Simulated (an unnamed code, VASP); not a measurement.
# GaP in two plane-wave programs, part 2 of 2

Aim: how closely do two programs agree when they are given the same cell, functional and k mesh? The cell is taken from a series of runs on this material, whose earlier steps may have relaxed, scaled, displaced or heated it; both programs get it as it stands.

VASP 6.6.1 and the unnamed code.

So far: The structure; VASP: relaxation of cell and atoms, LDA; the unnamed code: relaxation of cell and atoms, LDA; Side by side.

**5. VASP: zone-centre phonons, LDA**

Level of this step: LDA; plane waves and PAW (Ga_d, P) (VASP).

Second derivatives magnify differences that forces hide, and they need a tight electronic threshold.

File INCAR:

```
SYSTEM = GaP
PREC = Accurate
ENCUT = 500
EDIFF = 1E-08
NELM = 120
ISMEAR = 0
SIGMA = 0.01
LREAL = .FALSE.
ALGO = Normal
GGA = CA
NBANDS = 24
LORBIT = 11
LWAVE = .FALSE.
LCHARG = .FALSE.
ISIF = 2
IBRION = 8
LASPH = .TRUE.
GGA_COMPAT = .FALSE.
EFERMI = MIDGAP
KPAR = 2
```

File POSCAR:

```
GaP
1.0
    3.7962642384      0.0000000000      0.0000000000
   -1.8981321192      3.2876612700      0.0000000000
    0.0000000000      0.0000000000      6.2616276210
Ga P
2 2
Direct
    0.6666666667      0.3333333333      0.5001216723
    0.3333333333      0.6666666667      0.0001216723
    0.6666666667      0.3333333333      0.8738783277
    0.3333333333      0.6666666667      0.3738783277
```

File KPOINTS:

```
Automatic mesh
0
Gamma
9 9 4
0 0 0
```

Potentials, in the order of the species: Ga_d and P (LDA family, release 64).

Run with:

```sh
> mpirun -np 2 vasp_std
```

Log:

```text
[... set-up lines as in an earlier step ...]
 entering main loop
       N       E                     dE             d eps       ncg     rms          rms(c)
DAV:   1     0.241823757427E+03    0.24182E+03   -0.17307E+04  1744   0.222E+03
DAV:   2     0.571179856186E+01   -0.23611E+03   -0.22933E+03  1880   0.472E+02
DAV:   3    -0.207504888442E+02   -0.26462E+02   -0.26237E+02  2104   0.123E+02
DAV:   4    -0.215275004338E+02   -0.77701E+00   -0.77620E+00  2216   0.233E+01
[...]
DAV:  18    -0.208707272273E+02    0.31429E-06   -0.57184E-07  2064   0.328E-03    0.428E-03
DAV:  19    -0.208707272078E+02    0.19526E-07   -0.36917E-08  2120   0.109E-03    0.320E-03
DAV:  20    -0.208707272128E+02   -0.49658E-08   -0.13502E-09  1056   0.292E-04
   1 F= -.20870727E+02 E0= -.20870727E+02  d E =0.000000E+00
 Linear response reoptimize wavefunctions to high precision
DAV:   1    -0.208707272165E+02   -0.37617E-08   -0.64255E-10  1088   0.277E-04
DAV:   2    -0.208707272165E+02    0.81855E-11   -0.18493E-10   952   0.120E-04
 Linear response DOF=           4
 Linear response progress:
[...]
RMM:  11    -0.482053008736E-01   -0.11492E-06   -0.20387E-08 15884   0.620E-05    0.169E-05
RMM:  12    -0.482053136093E-01   -0.12736E-07   -0.17126E-08 15289   0.269E-05    0.194E-06
RMM:  13    -0.482053132683E-01    0.34093E-09   -0.65633E-09 15983   0.109E-05    0.259E-06
 first order change of Fermi-energy   0.38438E+00
 force on displaced ion       3 direction 1 : -10.750  -0.001  -0.001
 Linear response progress:
  Degree of freedom:   4/  4
       N       E                     dE             d eps       ncg     rms          rms(c)
RMM:   1    -0.693179328339E-01   -0.69318E-01   -0.17425E-02  5538   0.174E+00
RMM:   2    -0.601107204007E-01    0.92072E-02   -0.12361E-02  3534   0.853E-01    0.116E-01
RMM:   3    -0.599782837873E-01    0.13244E-03   -0.13583E-03  3585   0.361E-01    0.570E-02
RMM:   4    -0.600847689701E-01   -0.10649E-03   -0.43786E-04  4021   0.125E-01    0.191E-02
[...]
RMM:  15    -0.601287353820E-01    0.19652E-07   -0.25666E-07  3394   0.728E-06    0.686E-07
RMM:  16    -0.601287194930E-01    0.15889E-07   -0.97517E-08  2973   0.337E-06    0.114E-07
RMM:  17    -0.601287155319E-01    0.39611E-08   -0.58664E-08  2066   0.171E-06    0.732E-08
 first order change of Fermi-energy  -0.95536E+00
 force on displaced ion       3 direction 3 :   0.000  -0.000 -13.202
 Linear response finished
```

Parts of OUTCAR (step 5):

```text
  Total        0.1479598      0.1479598      0.1426744      0.0000000      0.0000000      0.0000000
  in kB        3.0333567      3.0333567      2.9250011      0.0000000      0.0000000      0.0000000
  external PRESSURE =       2.9972381 kB  Pullay stress =       0.0000000 kB

 POSITION                                       TOTAL-FORCE (eV/Angst)
 -----------------------------------------------------------------------------------
      1.89813      1.09589      3.13158         0.000000     -0.000000      0.001271
     -0.00000      2.19177      0.00076        -0.000000      0.000000      0.001271
      1.89813      1.09589      5.47190        -0.000000      0.000000     -0.001271
     -0.00000      2.19177      2.34109         0.000000     -0.000000     -0.001271
 -----------------------------------------------------------------------------------
    total drift:                                0.000000      0.000000      0.000068

[... 1 part as in an earlier step ...]

[... 1 further part left out ...]
```

**6. The unnamed code: zone-centre phonons, LDA**

The same cell, functional (in two slightly different forms) and mesh now go to the unnamed code, which takes its cutoff from its data sets.

The cell is taken from a series of runs on this material, whose earlier steps may have relaxed, scaled, displaced or heated it; both programs get it as it stands.

File input.yaml:

```yaml
crystal:
  lattice:
    - [3.7962642384, 0.0, 0.0]
    - [-1.8981321192, 3.28766127, 0.0]
    - [0.0, 0.0, 6.261627621]
  atoms:
    - { symbol: Ga, position: [0.6666666667, 0.3333333333, 0.5001216723] }
    - { symbol: Ga, position: [0.3333333333, 0.6666666667, 0.0001216723] }
    - { symbol: P, position: [0.6666666667, 0.3333333333, 0.8738783277] }
    - { symbol: P, position: [0.3333333333, 0.6666666667, 0.3738783277] }
kpoints:
  mp_grid: { grid: [9, 9, 4] }
hamiltonian:
  xc: lda
  pseudopotentials: { kind: nc, accuracy: standard }
scf:
  occupations: { method: fixed }
output:
  eigenvalues: true
phonons:
  method: dfpt
```

Run with:

```sh
> dft run input.yaml --threads 4 --pin off --max-ram 8192MiB --backend cpu --events-out ev --progress --plain --runs-dir out
```

Log:

```text
[...]
Crystal: 4 atoms, lattice volume = 78.150 Å³
Basis set: ecut = 1088.45545 eV, 6375 PW (Γ), exchange–correlation on 90×90×144 points (8 copies of the dense FFT grid, shifted against one another)
Bands: 22, of which v1, the nominal top of the filled ones, is band 18 counted from 1 (17 counted from 0)
Symmetry: 12 space group operations
k-points: 95 of 324 (irreducible under 2 space group operations, time reversal used)
[...]
ASR residual: 1.602e-4 → 0.000e0 eV/Å²; symmetrization residual: 4.530e-5 eV/Å²
  ASR residual per site (eV/Å²): 1.60e-4 1.60e-4 3.81e-5 3.81e-5
  Γ frequencies (cm⁻¹): 0.00 0.00 0.00 75.78 75.78 232.42 357.03 357.03 362.88 365.89 365.89 374.17
  non-analytic LO–TO correction: not included (Born effective charges unavailable; polar crystals: no LO–TO splitting at Γ)
[key lines of the parts left out:]
SCF converged after 10 iterations
Free energy (F): -4536.069624 eV
Fermi energy:    7.937535 eV
```

The job ended after 2.1 min (4 threads of AMD EPYC (Zen 3), shared host; peak memory 2 GiB).

**7. Side by side**

The two programs side by side:

```
                  quantity  unnamed  VASP  difference
optical mode 1 to 2 (cm⁻¹)    75.8   75.7     +0.04 %
     optical mode 3 (cm⁻¹)   232.4  232.6     -0.07 %
optical mode 4 to 5 (cm⁻¹)   357.0  358.3     -0.35 %
     optical mode 6 (cm⁻¹)   362.9  363.5     -0.16 %
optical mode 7 to 8 (cm⁻¹)   365.9  367.5     -0.45 %
     optical mode 9 (cm⁻¹)   374.2  377.0     -0.76 %
```

Modes are paired by rising frequency, not by their patterns, so a pair may set unlike modes beside each other; they are those without the splitting of longitudinal modes.

**8. Outcome**

- difference in volume (relaxation of cell and atoms, LDA): -0.32 %
- r.m.s. difference of the optical zone-centre modes, each program's sorted by frequency (zone-centre phonons, LDA): 1.4 cm⁻¹
- difference in optical mode 9 (zone-centre phonons, LDA): -0.8 %

What this shows: The difference in volume is -0.32 % (relaxation of cell and atoms, LDA), within the 1.2 % picked in this series as the mark of a large difference, as far as the stopping tolerances let one tell. Among the rows given in per cent, the largest difference of the zone-centre phonons, LDA pair is in optical mode 9, -0.8 %. How closely two codes agree says nothing of how well the functional describes the real material.

[Lines on the potential files, build, host, timing and source positions are cut from VASP's logs without a mark.]

[Logs are printed without paths, hosts, clocks, repeated set-up lines and the standing remarks that a program may print on its own settings, such as how far it seeks lower states.]

[Hosts, paths, dates, database ids (printed as entryN), source tags and the programs' standing remarks are cut or masked in the printed files.]

[VASP runs that did not converge can be left out without a line of their own.]
